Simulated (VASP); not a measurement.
# YIn5Rh (P4/mmm) in VASP: single point with PBEsol

Aim: the single point of YIn5Rh with PBEsol.

Everything below comes from runs of VASP 6.6.1. Logs are shortened: lines on timing, memory, paths and dates and some standing lists are left out, and cuts for length are marked.

### 1 The cell of the first run

Symmetry: P4/mmm, No. 123, tetragonal system. The conventional cell has a = 4.591 Å, b = 4.591 Å, c = 7.384 Å, α = 90.00°, β = 90.00°, γ = 90.00°. Y (site symmetry 4/mmm) has 12 In at 3.19 to 3.25 Å and 2 Rh at 3.69 Å within 4.2 Å. In (site symmetry 2mm) has 2 Rh at 2.73 Å and 7 In at 2.95 to 3.25 Å and 2 Y at 3.19 Å within 3.6 Å. In (site symmetry 4/mmm) has 8 In at 3.19 Å and 4 Y at 3.25 Å within 4.2 Å. Rh (site symmetry 4/mmm) has 8 In at 2.73 Å and 2 Y at 3.69 Å within 3.7 Å.

### 2 Single point, PBEsol

Input file INCAR:

```
SYSTEM = YIn5Rh
  ALGO = Fast
  EDIFF = 1E-6
  ENCUT = 520
  GGA = PS
  ISIF = 2
  ISMEAR = 0
  LASPH = .TRUE.
  LCHARG = .FALSE.
  LREAL = .FALSE.
  LWAVE = .FALSE.
  NBANDS = 54
  NELM = 100
  PREC = Accurate
  SIGMA = 0.1
```

Input file KPOINTS:

```
k-points
0
G
  8 8 6
  0 0 0
```

Input file POSCAR:

```
YIn5Rh
1.0
    4.5910828483      0.0000000000      0.0000000000
    0.0000000000      4.5910828483      0.0000000000
    0.0000000000      0.0000000000      7.3842557773
Y In Rh
1 5 1
Direct
    0.0000000000      0.0000000000      0.0000000000
    0.0000000000      0.5000000000      0.3005117464
    0.0000000000      0.5000000000      0.6994882536
    0.5000000000      0.0000000000      0.3005117464
    0.5000000000      0.0000000000      0.6994882536
    0.5000000000      0.5000000000      0.0000000000
    0.0000000000      0.0000000000      0.5000000000
```

Potentials or basis: VASP PAW PBE potentials, release 64 (Y_sv, In_d, Rh_pv).

On the command line:

```bash
$ cat potpaw_PBE.64/Y_sv/POTCAR potpaw_PBE.64/In_d/POTCAR potpaw_PBE.64/Rh_pv/POTCAR > POTCAR
$ mpirun -np 1 vasp_std > vasp.out
```

OUTCAR:

```text
SYSTEM = YIn5Rh
   EDIFF = 1E-6
   ENCUT = 520
   GGA = PS
   ISIF = 2
   ISMEAR = 0
   LASPH = .TRUE.
   LREAL = .FALSE.
   NELM = 100
   PREC = Accurate

 ion  position               nearest neighbor table
   1  0.000  0.000  0.000-   2 3.19   3 3.19   4 3.19   5 3.19   2 3.19   3 3.19   4 3.19   5 3.19
                             6 3.25   6 3.25   6 3.25   6 3.25   7 3.69   7 3.69
   2  0.000  0.500  0.301-   7 2.73   7 2.73   3 2.95   1 3.19   1 3.19   6 3.19   6 3.19   4 3.25
                             4 3.25   4 3.25   4 3.25
   3  0.000  0.500  0.699-   7 2.73   7 2.73   2 2.95   1 3.19   1 3.19   6 3.19   6 3.19   5 3.25
                             5 3.25   5 3.25   5 3.25
   4  0.500  0.000  0.301-   7 2.73   7 2.73   5 2.95   1 3.19   6 3.19   1 3.19   6 3.19   2 3.25
                             2 3.25   2 3.25   2 3.25
   5  0.500  0.000  0.699-   7 2.73   7 2.73   4 2.95   1 3.19   6 3.19   1 3.19   6 3.19   3 3.25
                             3 3.25   3 3.25   3 3.25
   6  0.500  0.500  0.000-   2 3.19   3 3.19   4 3.19   5 3.19   4 3.19   5 3.19   2 3.19   3 3.19
                             1 3.25   1 3.25   1 3.25   1 3.25
   7  0.000  0.000  0.500-   2 2.73   3 2.73   4 2.73   5 2.73   2 2.73   3 2.73   4 2.73   5 2.73
                             1 3.69   1 3.69

  LATTYP: Found a simple tetragonal cell.
 ALAT       =     4.5910828483
 C/A-ratio  =     1.6083908789

  Lattice vectors:

 A1 = (   4.5910828483,   0.0000000000,   0.0000000000)
 A2 = (   0.0000000000,   4.5910828483,   0.0000000000)
 A3 = (   0.0000000000,   0.0000000000,   7.3842557773)

Analysis of symmetry for initial positions (statically):
=====================================================================
 Subroutine PRICEL returns:
 Original cell was already a primitive cell.

 Routine SETGRP: Setting up the symmetry group for a
 simple tetragonal supercell.

 Subroutine GETGRP returns: Found 16 space group operations
 (whereof 16 operations were pure point group operations)
 out of a pool of 16 trial point group operations.

The static configuration has the point symmetry D_4h.

Analysis of symmetry for dynamics (positions and initial velocities):
=====================================================================
 Subroutine PRICEL returns:
 Original cell was already a primitive cell.

 Routine SETGRP: Setting up the symmetry group for a
 simple tetragonal supercell.

 Subroutine GETGRP returns: Found 16 space group operations
 (whereof 16 operations were pure point group operations)
 out of a pool of 16 trial point group operations.

The dynamic configuration has the point symmetry D_4h.

 Subroutine INISYM returns: Found 16 space group operations
 (whereof 16 operations are pure point group operations),
 and found     1 'primitive' translations

----------------------------------------------------------------------------------------

                                     Primitive cell

  volume of cell :     155.6457

  direct lattice vectors                    reciprocal lattice vectors
     4.591082848  0.000000000  0.000000000     0.217813538  0.000000000  0.000000000
     0.000000000  4.591082848  0.000000000     0.000000000  0.217813538  0.000000000
     0.000000000  0.000000000  7.384255777     0.000000000  0.000000000  0.135423261

  length of vectors
     4.591082848  4.591082848  7.384255777     0.217813538  0.217813538  0.135423261

  position of ions in fractional coordinates (direct lattice)
     0.000000000  0.000000000  0.000000000
     0.000000000  0.500000000  0.300511746
     0.000000000  0.500000000  0.699488254
     0.500000000  0.000000000  0.300511746
     0.500000000  0.000000000  0.699488254
     0.500000000  0.500000000  0.000000000
     0.000000000  0.000000000  0.500000000

  ion indices of the primitive-cell ions
   primitive index   ion index
                 1           1
                 2           2
                 3           3
                 4           4
                 5           5
                 6           6
                 7           7

----------------------------------------------------------------------------------------

 KPOINTS: k-points

Automatic generation of k-mesh.
 Grid dimensions read from file:
 generate k-points for:    8    8    6

 Generating k-lattice:

  Cartesian coordinates                     Fractional coordinates (reciprocal lattice)
     0.027226692  0.000000000  0.000000000     0.125000000  0.000000000  0.000000000
     0.000000000  0.027226692  0.000000000     0.000000000  0.125000000  0.000000000
     0.000000000  0.000000000  0.022570544     0.000000000  0.000000000  0.166666667

  Length of vectors
     0.027226692  0.027226692  0.022570544

  Shift w.r.t. Gamma in fractional coordinates (k-lattice)
     0.000000000  0.000000000  0.000000000

 Subroutine IBZKPT returns following result:
 ===========================================

 Found     60 irreducible k-points:

 Following reciprocal coordinates:
            Coordinates               Weight
  0.000000  0.000000  0.000000      1.000000
  0.125000  0.000000  0.000000      4.000000
  0.250000  0.000000  0.000000      4.000000
  0.375000  0.000000  0.000000      4.000000
  0.500000  0.000000  0.000000      2.000000
  0.125000  0.125000  0.000000      4.000000
[... 16 lines left out ...]
  0.375000  0.125000  0.166667     16.000000
  0.500000  0.125000  0.166667      8.000000
 [... further k-points ...]
   k-points           NKPTS =     60   k-points in BZ     NKDIM =     60   number of bands    NBANDS=     54
   number of dos      NEDOS =    301   number of ions     NIONS =      7
   total plane-waves  NPLWV =  72576
   dimension x,y,z NGX =    36 NGY =   36 NGZ =   56
   dimension x,y,z NGXF=    72 NGYF=   72 NGZF=  112
   ions per type =               1   5   1
   NGX,Y,Z   is equivalent  to a cutoff of  13.04, 13.04, 12.61 a.u.
   NGXF,Y,Z  is equivalent  to a cutoff of  26.07, 26.07, 25.22 a.u.
 SYSTEM =  YIn5Rh
   PREC   = accura    normal or accurate (medium, high low for compatibility)
   ISTART =      0    job   : 0-new  1-cont  2-samecut
   ICHARG =      2    charge: 1-file 2-atom 10-const
   ISPIN  =      1    spin polarized calculation?
   LNONCOLLINEAR =      F non collinear calculations
   LSORBIT =      F    spin-orbit coupling
   LASPH  =      T    aspherical Exc in radial PAW
   ENCUT  =  520.0 eV  38.22 Ry    6.18 a.u.   8.54  8.54 13.73*2*pi/ulx,y,z
   NELM   =    100;   NELMIN=  2; NELMDL= -5     # of ELM steps
   EDIFF  = 0.1E-05   stopping-criterion for ELM
   LREAL  =      F    real-space projection
   EDIFFG = 0.1E-04   stopping-criterion for IOM
   NSW    =      0    number of steps for IOM
   IBRION =     -1    ionic relax: 0-MD 1-quasi-New 2-CG
   NFREE  =      0    steps in history (QN), initial steepest desc. (CG)
   ISIF   =      2    stress and relaxation
   ISYM   =      2    0-nonsym 1-usesym 2-fastsym
   POTIM  = 0.5000    time-step for ionic-motion
   TEBEG  =    0.0;   TEEND  =   0.0 temperature during run
   PSTRESS=    0.0 pullay stress
   NELECT =      91.0000    total number of electrons
   NUPDOWN=      -1.0000    fix difference up-down
   EMIN   =  10.00;   EMAX   =-10.00  energy-range for DOS
   EFERMI =   0.00;   METHOD = LEGACY
   ISMEAR =     0;   SIGMA  =   0.10  broadening in eV -4-tet -1-fermi 0-gaus
   EFERMI_NEDOS =   21; number of points for ismear=-14 and -15
   IALGO  =     68    algorithm
   IMIX   =      4    mixing-type and parameters
     AMIX     =   0.40;   BMIX     =  1.00
     AMIX_MAG =   1.60;   BMIX_MAG =  1.00
  volume/ion in A,a.u.               =      22.24       150.05
  Fermi-wavevector in a.u.,A,eV,Ry     =   1.368914  2.586873 25.496320  1.873927
  Thomas-Fermi vector in A             =   2.494836
   LORBIT       =      0    0 simple, 1 ext, 2 COOP (PROOUT), +10 PAW based schemes
   GGA     = PS    functional components
   LHFCALC =     F    Hartree Fock is set to
   AEXX    =    0.0000 exact exchange contribution
   IVDW    =     0    specifies the selected vdW correction
   LEPSILON=     F    determine dielectric tensor
   LRPA    =     F    only Hartree local field effects (RPA)
 non-spin polarized calculation
 RMM-DIIS sequential band-by-band and
 Gauss-broadening in eV      SIGMA  =   0.10
  energy-cutoff  :      520.00
  volume of cell :      155.65
 maximum number of plane-waves:      4225
 NGX is ok and might be reduce to    36
   NGX = 17   NGY = 17   NGZ = 27

 number of electron      90.9999967 magnetization

 Free energy of the ion-electron system (eV)
  ---------------------------------------------------
  ext. energy  EPLUGINS =         0.00000000
  ---------------------------------------------------
  free energy    TOTEN  =       -33.18891288 eV

  energy without entropy =      -33.17723841  energy(sigma->0) =      -33.18307565

 E-fermi :   8.2722     XC(G=0): -11.1397

 val. band max:        8.2466232661   @ k =   0.5000   0.2500   0.3333
 cond. band min:       8.2807873358   @ k =   0.1250   0.0000   0.3333
 fundamental gap:      0.0341640697
 Fermi energy:         8.2721713329

 k-point     1 :       0.0000    0.0000    0.0000
  band No.  band energies     occupation
      1     -37.8018      2.00000
      2     -37.8018      2.00000
      3     -37.7616      2.00000
      4     -34.4298      2.00000
      5     -14.5180      2.00000
      6     -14.5092      2.00000
[... 46 lines left out ...]
     53      11.4299      0.00000
     54      12.3231      0.00000

 k-point     2 :       0.1250    0.0000    0.0000
  band No.  band energies     occupation
      1     -37.8019      2.00000
      2     -37.8018      2.00000
      3     -37.7616      2.00000
      4     -34.4297      2.00000
      5     -14.5175      2.00000
      6     -14.5148      2.00000
[... 46 lines left out ...]
     53      11.6097      0.00000
     54      11.7761      0.00000

 k-point     3 :       0.2500    0.0000    0.0000
  band No.  band energies     occupation
      1     -37.8021      2.00000
      2     -37.8018      2.00000
      3     -37.7614      2.00000
      4     -34.4294      2.00000
      5     -14.5282      2.00000
      6     -14.5166      2.00000
[... 46 lines left out ...]
     53      11.6873      0.00000
     54      11.7801      0.00000
[... 1084 lines left out ...]
 k-point    23 :       0.3750    0.1250    0.1667
  band No.  band energies     occupation
      1     -37.8023      2.00000
      2     -37.8019      2.00000
      3     -37.7613      2.00000
      4     -34.4289      2.00000
      5     -14.5405      2.00000
      6     -14.5155      2.00000
[... 46 lines left out ...]
     53      11.8608      0.00000
     54      12.1786      0.00000

 k-point    24 :       0.5000    0.1250    0.1667
  band No.  band energies     occupation
      1     -37.8024      2.00000
      2     -37.8019      2.00000
      3     -37.7612      2.00000
      4     -34.4288      2.00000
      5     -14.5457      2.00000
      6     -14.5157      2.00000
[... 46 lines left out ...]
     53      11.7943      0.00000
     54      12.1853      0.00000

 [... further k-points ...]

------------------------ aborting loop because EDIFF is reached ----------------------------------------

  FORCE on cell =-STRESS in cart. coord.  units (eV):
  Direction    XX          YY          ZZ          XY          YZ          ZX
  --------------------------------------------------------------------------------------
  -------------------------------------------------------------------------------------
  Total        0.0034448      0.0034448      0.0032632      0.0000000     -0.0000000      0.0000000
  in kB        0.0354598      0.0354598      0.0335907      0.0000000     -0.0000000      0.0000000
  external PRESSURE =       0.0348368 kB  Pullay stress =       0.0000000 kB

 VOLUME and BASIS-vectors are now :
 -----------------------------------------------------------------------------
  energy-cutoff  :      520.00
  volume of cell :      155.65
      direct lattice vectors                 reciprocal lattice vectors
     4.591082848  0.000000000  0.000000000     0.217813538  0.000000000  0.000000000
     0.000000000  4.591082848  0.000000000     0.000000000  0.217813538  0.000000000
     0.000000000  0.000000000  7.384255777     0.000000000  0.000000000  0.135423261

 POSITION                                       TOTAL-FORCE (eV/Angst)
 -----------------------------------------------------------------------------------
      0.00000      0.00000      0.00000         0.000000      0.000000     -0.000000
      0.00000      2.29554      2.21906         0.000000      0.000000     -0.005670
      0.00000      2.29554      5.16520        -0.000000      0.000000      0.005670
      2.29554      0.00000      2.21906         0.000000     -0.000000     -0.005670
      2.29554      0.00000      5.16520         0.000000     -0.000000      0.005670
      2.29554      2.29554      0.00000         0.000000      0.000000     -0.000000
      0.00000      0.00000      3.69213         0.000000      0.000000     -0.000000
 -----------------------------------------------------------------------------------
    total drift:                                0.000000      0.000000      0.000000

  FREE ENERGIE OF THE ION-ELECTRON SYSTEM (eV)
  ---------------------------------------------------
  free  energy   TOTEN  =       -33.1889128845 eV

  energy  without entropy=      -33.1772384099  energy(sigma->0) =      -33.18307565
```

It took 12 min on 1 thread of Intel Xeon 6975P-C (Granite Rapids), shared host; peak memory 0.58 GiB.

What came out:

```yaml
Free_energy: -33.1889 eV
Pressure: 0.0 GPa
Largest_force: 0.006 eV/Å
Band_gap_on_the_k_mesh: zero (an odd number of electrons rules out a gap without spin polarisation)
```

Forces in eV/Å, atoms in the order of the input:
```
Y    0.000  0.000  0.000
In   0.000  0.000 -0.006
In   0.000  0.000  0.006
In   0.000  0.000 -0.006
In   0.000  0.000  0.006
In   0.000  0.000  0.000
Rh   0.000  0.000  0.000
```

Caveat: the PAW data sets were made with another functional, which shifts forces and pressure a little; spin-orbit coupling is left out, which moves the levels of the heavy elements.

The gap in the log of VASP goes by the Fermi energy; the results here count the filled bands.